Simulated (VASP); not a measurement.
# Hf3Au (P4mm) in VASP: further runs

Hf3Au is run at these levels: r2SCAN; tasks: single point.

Program: VASP 6.6.1. These are calculated values, not measurements. Logs are shortened: lines on timing, memory, paths and dates and some standing lists are left out, and cuts for length are marked.

### Step 1. The cell of the first run

Symmetry: P4mm, No. 99, tetragonal system. Conventional cell: a = 4.351 Å, b = 4.351 Å, c = 4.351 Å, α = 90.00°, β = 90.00°, γ = 90.00°. Within 3.9 Å of Hf (site symmetry 2mm) lie 8 Hf at 2.94 to 3.22 Å and 4 Au at 3.08 Å. Within 3.9 Å of Hf (site symmetry 4mm) lie 8 Hf at 2.94 to 3.22 Å and 4 Au at 3.08 Å. Within 4.0 Å of Au (site symmetry 4mm) lie 12 Hf at 3.08 Å.

### Step 2. Single point, r2SCAN

POSCAR reads:

```
Hf3Au
1.0
    4.3506540000      0.0000000000      0.0000000000
    0.0000000000      4.3506540000      0.0000000000
    0.0000000000      0.0000000000      4.3506540000
Hf Au
3 1
Direct
    0.5000000000      0.0000000000      0.0000000000
    0.0000000000      0.5000000000      0.0000000000
    0.0000000000      0.0000000000      0.4540298999
    0.5000000000      0.5000000000      0.5000000000
```

INCAR.step1 reads:

```
ALGO = Normal ; EDIFF = 1E-4
ENCUT = 520 ; GGA = PE
ISMEAR = 1 ; LASPH = True
LCHARG = False ; LREAL = False
LWAVE = True ; NBANDS = 28
NELM = 100 ; PREC = Accurate
SIGMA = 0.15
```

INCAR.step2 reads:

```
ALGO = Normal ; EDIFF = 1E-6
ENCUT = 520 ; ISIF = 2
ISMEAR = 1 ; ISTART = 1
LASPH = True ; LCHARG = False
LMIXTAU = True ; LREAL = False
LWAVE = False ; METAGGA = R2SCAN
NBANDS = 28 ; NELM = 100
PREC = Accurate ; SIGMA = 0.15
```

KPOINTS reads:

```
k-points
0
Gamma
  6 6 6
```

Potentials or basis: VASP PAW PBE potentials, release 64 (Hf_pv, Au).

Launch:

```bash
> cat potpaw_PBE.64/Hf_pv/POTCAR potpaw_PBE.64/Au/POTCAR > POTCAR
> cp INCAR.step1 INCAR
> mpirun -np 1 vasp_std > vasp.out
> cp INCAR.step2 INCAR
> mpirun -np 1 vasp_std > vasp.out
```

OUTCAR:

```text
EDIFF = 1E-6
   ENCUT = 520
   ISIF = 2
   ISMEAR = 1
   ISTART = 1
   LASPH = True
   LREAL = False
   METAGGA = R2SCAN
   NELM = 100
   PREC = Accurate

 ion  position               nearest neighbor table
   1  0.500  0.000  0.000-   3 2.94   3 2.94   4 3.08   4 3.08   2 3.08   4 3.08   4 3.08   2 3.08
                             2 3.08   2 3.08   3 3.22   3 3.22
   2  0.000  0.500  0.000-   3 2.94   3 2.94   4 3.08   4 3.08   1 3.08   1 3.08   1 3.08   4 3.08
                             4 3.08   1 3.08   3 3.22   3 3.22
   3  0.000  0.000  0.454-   1 2.94   2 2.94   2 2.94   1 2.94   4 3.08   4 3.08   4 3.08   4 3.08
                             1 3.22   2 3.22   2 3.22   1 3.22
   4  0.500  0.500  0.500-   1 3.08   2 3.08   1 3.08   2 3.08   1 3.08   1 3.08   2 3.08   2 3.08
                             3 3.08   3 3.08   3 3.08   3 3.08

  LATTYP: Found a simple cubic cell.
 ALAT       =     4.3506540000

  Lattice vectors:

 A1 = (   4.3506540000,   0.0000000000,   0.0000000000)
 A2 = (   0.0000000000,   4.3506540000,   0.0000000000)
 A3 = (   0.0000000000,   0.0000000000,   4.3506540000)

Analysis of symmetry for initial positions (statically):
=====================================================================
 Subroutine PRICEL returns:
 Original cell was already a primitive cell.

 Routine SETGRP: Setting up the symmetry group for a
 simple cubic supercell.

 Subroutine GETGRP returns: Found  8 space group operations
 (whereof  8 operations were pure point group operations)
 out of a pool of 48 trial point group operations.

The static configuration has the point symmetry C_4v.

Analysis of symmetry for dynamics (positions and initial velocities):
=====================================================================
 Subroutine PRICEL returns:
 Original cell was already a primitive cell.

 Routine SETGRP: Setting up the symmetry group for a
 simple cubic supercell.

 Subroutine GETGRP returns: Found  8 space group operations
 (whereof  8 operations were pure point group operations)
 out of a pool of 48 trial point group operations.

The dynamic configuration has the point symmetry C_4v.

 Subroutine INISYM returns: Found  8 space group operations
 (whereof  8 operations are pure point group operations),
 and found     1 'primitive' translations

----------------------------------------------------------------------------------------

                                     Primitive cell

  volume of cell :      82.3500

  direct lattice vectors                    reciprocal lattice vectors
     4.350654000  0.000000000  0.000000000     0.229850501  0.000000000  0.000000000
     0.000000000  4.350654000  0.000000000     0.000000000  0.229850501  0.000000000
     0.000000000  0.000000000  4.350654000     0.000000000  0.000000000  0.229850501

  length of vectors
     4.350654000  4.350654000  4.350654000     0.229850501  0.229850501  0.229850501

  position of ions in fractional coordinates (direct lattice)
     0.500000000  0.000000000  0.000000000
     0.000000000  0.500000000  0.000000000
     0.000000000  0.000000000  0.454029900
     0.500000000  0.500000000  0.500000000

  ion indices of the primitive-cell ions
   primitive index   ion index
                 1           1
                 2           2
                 3           3
                 4           4

----------------------------------------------------------------------------------------

 KPOINTS: k-points

Automatic generation of k-mesh.
 Grid dimensions read from file:
 generate k-points for:    6    6    6

 Generating k-lattice:

  Cartesian coordinates                     Fractional coordinates (reciprocal lattice)
     0.038308417  0.000000000  0.000000000     0.166666667  0.000000000  0.000000000
     0.000000000  0.038308417  0.000000000     0.000000000  0.166666667  0.000000000
     0.000000000  0.000000000  0.038308417     0.000000000  0.000000000  0.166666667

  Length of vectors
     0.038308417  0.038308417  0.038308417

  Shift w.r.t. Gamma in fractional coordinates (k-lattice)
     0.000000000  0.000000000  0.000000000

 Subroutine IBZKPT returns following result:
 ===========================================

 Found     40 irreducible k-points:

 Following reciprocal coordinates:
            Coordinates               Weight
  0.000000  0.000000  0.000000      1.000000
  0.166667  0.000000  0.000000      4.000000
  0.000000  0.000000  0.166667      2.000000
  0.333333  0.000000  0.000000      4.000000
  0.000000  0.000000  0.333333      2.000000
  0.500000  0.000000  0.000000      2.000000
[... 16 lines left out ...]
  0.166667  0.166667  0.166667      8.000000
  0.333333  0.166667  0.166667     16.000000
 [... further k-points ...]
   k-points           NKPTS =     40   k-points in BZ     NKDIM =     40   number of bands    NBANDS=     28
   number of dos      NEDOS =    301   number of ions     NIONS =      4
   total plane-waves  NPLWV =  32768
   dimension x,y,z NGX =    32 NGY =   32 NGZ =   32
   dimension x,y,z NGXF=    64 NGYF=   64 NGZF=   64
   ions per type =               3   1
   NGX,Y,Z   is equivalent  to a cutoff of  12.23, 12.23, 12.23 a.u.
   NGXF,Y,Z  is equivalent  to a cutoff of  24.46, 24.46, 24.46 a.u.
 SYSTEM =  unknown system
   PREC   = accura    normal or accurate (medium, high low for compatibility)
   ISTART =      1    job   : 0-new  1-cont  2-samecut
   ICHARG =      0    charge: 1-file 2-atom 10-const
   ISPIN  =      1    spin polarized calculation?
   LNONCOLLINEAR =      F non collinear calculations
   LSORBIT =      F    spin-orbit coupling
   LASPH  =      T    aspherical Exc in radial PAW
   ENCUT  =  520.0 eV  38.22 Ry    6.18 a.u.   8.09  8.09  8.09*2*pi/ulx,y,z
   NELM   =    100;   NELMIN=  2; NELMDL=  0     # of ELM steps
   EDIFF  = 0.1E-05   stopping-criterion for ELM
   LREAL  =      F    real-space projection
   EDIFFG = 0.1E-04   stopping-criterion for IOM
   NSW    =      0    number of steps for IOM
   IBRION =     -1    ionic relax: 0-MD 1-quasi-New 2-CG
   NFREE  =      0    steps in history (QN), initial steepest desc. (CG)
   ISIF   =      2    stress and relaxation
   ISYM   =      2    0-nonsym 1-usesym 2-fastsym
   POTIM  = 0.5000    time-step for ionic-motion
   TEBEG  =    0.0;   TEEND  =   0.0 temperature during run
   PSTRESS=    0.0 pullay stress
   NELECT =      41.0000    total number of electrons
   NUPDOWN=      -1.0000    fix difference up-down
   EMIN   =  10.00;   EMAX   =-10.00  energy-range for DOS
   EFERMI =   0.00;   METHOD = LEGACY
   ISMEAR =     1;   SIGMA  =   0.15  broadening in eV -4-tet -1-fermi 0-gaus
   EFERMI_NEDOS =   21; number of points for ismear=-14 and -15
   IALGO  =     38    algorithm
   IMIX   =      4    mixing-type and parameters
     AMIX     =   0.40;   BMIX     =  1.00
     AMIX_MAG =   1.60;   BMIX_MAG =  1.00
  volume/ion in A,a.u.               =      20.59       138.93
  Fermi-wavevector in a.u.,A,eV,Ry     =   1.297523  2.451962 22.906288  1.683565
  Thomas-Fermi vector in A             =   2.428910
   LORBIT       =      0    0 simple, 1 ext, 2 COOP (PROOUT), +10 PAW based schemes
   METAGGA = R2SCAN    functional components
   LHFCALC =     F    Hartree Fock is set to
   AEXX    =    0.0000 exact exchange contribution
   IVDW    =     0    specifies the selected vdW correction
   LEPSILON=     F    determine dielectric tensor
   LRPA    =     F    only Hartree local field effects (RPA)
 non-spin polarized calculation
 Methfessel and Paxton  Order N= 1 SIGMA  =   0.15
  energy-cutoff  :      520.00
  volume of cell :       82.35
 maximum number of plane-waves:      2272
   NGX = 17   NGY = 17   NGZ = 17

 number of electron      41.0000011 magnetization

 Free energy of the ion-electron system (eV)
  ---------------------------------------------------
  ext. energy  EPLUGINS =         0.00000000
  ---------------------------------------------------
  free energy    TOTEN  =      -186.59854197 eV

  energy without entropy =     -186.59992861  energy(sigma->0) =     -186.59900418

 E-fermi :   5.7334     XC(G=0): -12.6243

 val. band max:        5.6916200740   @ k =   0.3333   0.3333   0.0000
 cond. band min:       5.7498396646   @ k =   0.1667   0.1667   0.3333
 fundamental gap:      0.0582195905
 Fermi energy:         5.7334328530

 k-point     1 :       0.0000    0.0000    0.0000
  band No.  band energies     occupation
      1     -26.1814      2.00000
      2     -26.1814      2.00000
      3     -26.1707      2.00000
      4     -25.7699      2.00000
      5     -25.7319      2.00000
      6     -25.7319      2.00000
[... 20 lines left out ...]
     27      10.0586      0.00000
     28      11.5683      0.00000

 k-point     2 :       0.1667    0.0000    0.0000
  band No.  band energies     occupation
      1     -26.1547      2.00000
      2     -26.1523      2.00000
      3     -26.1403      2.00000
      4     -25.7964      2.00000
      5     -25.7451      2.00000
      6     -25.7190      2.00000
[... 20 lines left out ...]
     27      10.4401      0.00000
     28      10.8954      0.00000

 k-point     3 :       0.0000    0.0000    0.1667
  band No.  band energies     occupation
      1     -26.1583      2.00000
      2     -26.1583      2.00000
      3     -26.1349      2.00000
      4     -25.7741      2.00000
      5     -25.7386      2.00000
      6     -25.7386      2.00000
[... 20 lines left out ...]
     27      10.3475      0.00000
     28      10.9986      0.00000

 k-point     4 :       0.3333    0.0000    0.0000
  band No.  band energies     occupation
      1     -26.0961      2.00000
      2     -26.0898      2.00000
      3     -26.0452      2.00000
      4     -25.8383      2.00000
      5     -25.7837      2.00000
      6     -25.7117      2.00000
[... 578 lines left out ...]
     27       8.8370      0.00000
     28       9.6142      0.00000

 k-point    23 :       0.1667    0.1667    0.1667
  band No.  band energies     occupation
      1     -26.2000      2.00000
      2     -26.0657      2.00000
      3     -26.0603      2.00000
      4     -25.8158      2.00000
      5     -25.8008      2.00000
      6     -25.6705      2.00000
[... 20 lines left out ...]
     27      10.4210      0.00000
     28      10.5390      0.00000

 k-point    24 :       0.3333    0.1667    0.1667
  band No.  band energies     occupation
      1     -26.1830      2.00000
      2     -26.0317      2.00000
      3     -26.0093      2.00000
      4     -25.8945      2.00000
      5     -25.7896      2.00000
      6     -25.6739      2.00000
[... 20 lines left out ...]
     27       9.8106      0.00000
     28      10.1262      0.00000

 [... further k-points ...]

------------------------ aborting loop because EDIFF is reached ----------------------------------------

  FORCE on cell =-STRESS in cart. coord.  units (eV):
  Direction    XX          YY          ZZ          XY          YZ          ZX
  --------------------------------------------------------------------------------------
  -------------------------------------------------------------------------------------
  Total       -0.8923419     -0.8923419     -1.0641863      0.0000000     -0.0000000     -0.0000000
  in kB      -17.3611403    -17.3611403    -20.7044943      0.0000000     -0.0000000     -0.0000000
  external PRESSURE =     -18.4755917 kB  Pullay stress =       0.0000000 kB

 VOLUME and BASIS-vectors are now :
 -----------------------------------------------------------------------------
  energy-cutoff  :      520.00
  volume of cell :       82.35
      direct lattice vectors                 reciprocal lattice vectors
     4.350654000  0.000000000  0.000000000     0.229850501  0.000000000  0.000000000
     0.000000000  4.350654000  0.000000000     0.000000000  0.229850501  0.000000000
     0.000000000  0.000000000  4.350654000     0.000000000  0.000000000  0.229850501

 POSITION                                       TOTAL-FORCE (eV/Angst)
 -----------------------------------------------------------------------------------
      2.17533      0.00000      0.00000         0.000000      0.000000     -1.012530
      0.00000      2.17533      0.00000         0.000000      0.000000     -1.012530
      0.00000      0.00000      1.97533         0.000000      0.000000      2.067884
      2.17533      2.17533      2.17533        -0.000000     -0.000000     -0.042823
 -----------------------------------------------------------------------------------
    total drift:                                0.000000      0.000000     -0.000074

  FREE ENERGIE OF THE ION-ELECTRON SYSTEM (eV)
  ---------------------------------------------------
  free  energy   TOTEN  =      -186.5985419661 eV

  energy  without entropy=     -186.5999286137  energy(sigma->0) =     -186.59900418
```

Wall time 6.5 min (1 thread of Oxide Virtual Turin-like, shared host); peak memory 0.21 GiB.

What came out:

```yaml
Free_energy: -186.5985 eV
Pressure: -1.8 GPa
Largest_force: 2.068 eV/Å
Band_gap_on_the_k_mesh: zero (an odd number of electrons rules out a gap without spin polarisation)
```

Forces on the atoms (eV/Å):
```
Hf   0.000  0.000 -1.013
Hf   0.000  0.000 -1.013
Hf   0.000  0.000  2.068
Au   0.000  0.000 -0.043
```

Caveat: the PAW data sets were made with another functional, which shifts forces and pressure a little; spin-orbit coupling is left out, which moves the levels of the heavy elements.

### Step 3. Single point, r2SCAN

POSCAR, as its differences from that of step 2:

```diff
@@ -10,3 +10,3 @@
     0.0000000000      0.5000000000      0.0000000000
-    0.0000000000      0.0000000000      0.4540298999
+    0.0000000000      0.0000000000      0.5459701001
     0.5000000000      0.5000000000      0.5000000000
```

INCAR.step1 reads:

```
PREC = Accurate
ENCUT = 520
ISMEAR = 1
SIGMA = 0.15
LREAL = F
LASPH = T
NELM = 60
NBANDS = 28
GGA = PE
ALGO = Normal
EDIFF = 1E-4
LWAVE = T
LCHARG = F
```

INCAR.step2 reads:

```
PREC = Accurate
ENCUT = 520
EDIFF = 1E-7
ISMEAR = 1
SIGMA = 0.15
LREAL = F
LASPH = T
NELM = 60
ALGO = Normal
ISIF = 2
LWAVE = F
LCHARG = F
METAGGA = R2SCAN
LMIXTAU = T
NBANDS = 28
ISTART = 1
```

KPOINTS reads:

```
Automatic mesh
0
Gamma
  6 6 6
```

Potentials or basis: VASP PAW PBE potentials, release 64 (Hf_pv, Au).

Launch:

```bash
> cat potpaw_PBE.64/Hf_pv/POTCAR potpaw_PBE.64/Au/POTCAR > POTCAR
> cp INCAR.step1 INCAR
> mpirun -np 1 vasp_std > vasp.out
> cp INCAR.step2 INCAR
> mpirun -np 1 vasp_std > vasp.out
```

OUTCAR:

```text
PREC = Accurate
   ENCUT = 520
   EDIFF = 1E-7
   ISMEAR = 1
   LREAL = F
   LASPH = T
   NELM = 60
   ISIF = 2
   METAGGA = R2SCAN
   ISTART = 1

 ion  position               nearest neighbor table
   1  0.500  0.000  0.000-   3 2.94   3 2.94   4 3.08   4 3.08   2 3.08   4 3.08   4 3.08   2 3.08
                             2 3.08   2 3.08   3 3.22   3 3.22
   2  0.000  0.500  0.000-   3 2.94   3 2.94   4 3.08   4 3.08   1 3.08   1 3.08   1 3.08   4 3.08
                             4 3.08   1 3.08   3 3.22   3 3.22
   3  0.000  0.000  0.546-   1 2.94   2 2.94   2 2.94   1 2.94   4 3.08   4 3.08   4 3.08   4 3.08
[... 948 lines left out ...]
  --------------------------------------------------------------------------------------
  -------------------------------------------------------------------------------------
  Total       -0.8921651     -0.8921651     -1.0639850      0.0000000     -0.0000000      0.0000000
  in kB      -17.3577005    -17.3577005    -20.7005771      0.0000000     -0.0000000      0.0000000
  external PRESSURE =     -18.4719927 kB  Pullay stress =       0.0000000 kB

 VOLUME and BASIS-vectors are now :
 -----------------------------------------------------------------------------
  energy-cutoff  :      520.00
  volume of cell :       82.35
      direct lattice vectors                 reciprocal lattice vectors
     4.350654000  0.000000000  0.000000000     0.229850501  0.000000000  0.000000000
     0.000000000  4.350654000  0.000000000     0.000000000  0.229850501  0.000000000
     0.000000000  0.000000000  4.350654000     0.000000000  0.000000000  0.229850501

 POSITION                                       TOTAL-FORCE (eV/Angst)
 -----------------------------------------------------------------------------------
      2.17533      0.00000      0.00000         0.000000     -0.000000      1.012512
      0.00000      2.17533      0.00000         0.000000     -0.000000      1.012512
      0.00000      0.00000      2.37533         0.000000     -0.000000     -2.067865
      2.17533      2.17533      2.17533         0.000000      0.000000      0.042841
 -----------------------------------------------------------------------------------
    total drift:                                0.000000      0.000000      0.000074

  FREE ENERGIE OF THE ION-ELECTRON SYSTEM (eV)
  ---------------------------------------------------
  free  energy   TOTEN  =      -186.5985423460 eV

  energy  without entropy=     -186.5999287488  energy(sigma->0) =     -186.59900448
```

Run time: 8.2 min. Hardware: 1 thread of Oxide Virtual Turin-like, shared host; peak memory 0.2 GiB.

Results:

| Property | Result |
| --- | --- |
| Free energy | -186.5985 eV |
| Pressure | -1.8 GPa |
| Largest force | 2.068 eV/Å |
| Band gap on the k mesh | zero (an odd number of electrons rules out a gap without spin polarisation) |

Forces on the atoms (eV/Å):
```
Hf   0.000  0.000  1.013
Hf   0.000  0.000  1.013
Hf   0.000  0.000 -2.068
Au   0.000  0.000  0.043
```

Caveat: the PAW data sets were made with another functional, which shifts forces and pressure a little; spin-orbit coupling is left out, which moves the levels of the heavy elements.

The gap in the log of VASP goes by the Fermi energy; the results here count the filled bands.